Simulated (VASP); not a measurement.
# InRh: convergence, energy along a vibration (SMASS = -2)

InRh, Pm-3m (no. 221), atoms displaced along the mode, 2 atoms in the cell. R2SCAN, energy along a line of displacements; PAW potentials In_d, Rh_pv (PBE set). VASP 6.6.1.

Wanted: harmonic frequency within 1 %.

Space group without the displacement: Pm-3m (no. 221); Mode: optical mode at Gamma along [111]; Step along the mode (Å): 0.02.

POSCAR:
```
InRh
1.0
    3.1960000000      0.0000000000      0.0000000000
    0.0000000000      3.1960000000      0.0000000000
    0.0000000000      0.0000000000      3.1960000000
In Rh
1 1
Direct
    0.4931694469      0.4931694469      0.4931694469
    0.0076212685      0.0076212685      0.0076212685

    0.0054576119   0.0054576119   0.0054576119
   -0.0060893935  -0.0060893935  -0.0060893935
```

The series start from k mesh: 6 × 6 × 6; Cutoff (eV): 320; Step along the mode (Å): 0.02; Precision and projection: Accurate, reciprocal space. Each series keeps the choices made before it, and each single choice may use up half of a tolerance.

## k mesh

| k mesh | Harmonic frequency (THz) | Time (s) |
|---|---|---|
| 3 × 3 × 3 | 5.081 | 78 |
| 4 × 4 × 4 | 5.419 | 129 |
| 5 × 5 × 5 | 5.415 | 195 |
| 6 × 6 × 6 | 5.433 | 310 |
| 8 × 8 × 8 | 5.43 | 640 |
| 9 × 9 × 9 | 5.433 | 888 |
| 12 × 12 × 12 (reference) | 5.408 | 2114 |

Chosen: 4 × 4 × 4, the loosest value from which every tighter one stays within half of the tolerance.

## Cutoff (eV)

| Cutoff (eV) | Harmonic frequency (THz) | Time (s) |
|---|---|---|
| 180 | 5.492 | 56 |
| 210 | 5.33 | 64 |
| 250 | 5.482 | 67 |
| 290 | 5.449 | 115 |
| 320 | 5.419 | 129 |
| 370 (reference) | 5.425 | 133 |

Chosen: 290.

## All choices together

| Input | Harmonic frequency (THz) | Time (s) |
|---|---|---|
| defaults on a coarse mesh (naive) | 4.612 | 5.5 |
| chosen settings | 5.449 | 115 |
| reference settings throughout | 5.415 | 2004 |

The tolerance is met.

## The input

INCAR:
```
METAGGA = R2SCAN ; LMIXTAU = True
PREC = Accurate ; ENCUT = 290
EDIFF = 1E-7 ; ALGO = Normal
LREAL = False ; LASPH = True
ISMEAR = 1 ; SIGMA = 0.15
ISYM = 0 ; LWAVE = False
LCHARG = False ; IBRION = 0
SMASS = -2 ; POTIM = 1
NSW = 9 ; NELMIN = 4
IWAVPR = 11 ; KPAR = 2
```

KPOINTS:
```
Automatic mesh
0
Gamma
  4 4 4
  0 0 0
```

Commands:
```
cat potpaw_PBE.64/In_d/POTCAR potpaw_PBE.64/Rh_pv/POTCAR > POTCAR
mpirun -np 2 vasp_std > vasp.out
```

The chosen input took VASP 6.6.1 115 s on 2 cores (Intel Xeon Platinum 8259CL @ 2.50GHz (Skylake/Cascade Lake)), a shared host.

## An input that fails: POTIM multiplies the typed steps tenfold

It runs to its end, but against the unchanged starting input it is off by 2686 % in the harmonic frequency.

Changes against the starting input:
```
- POTIM = 1
+ POTIM = 10
```
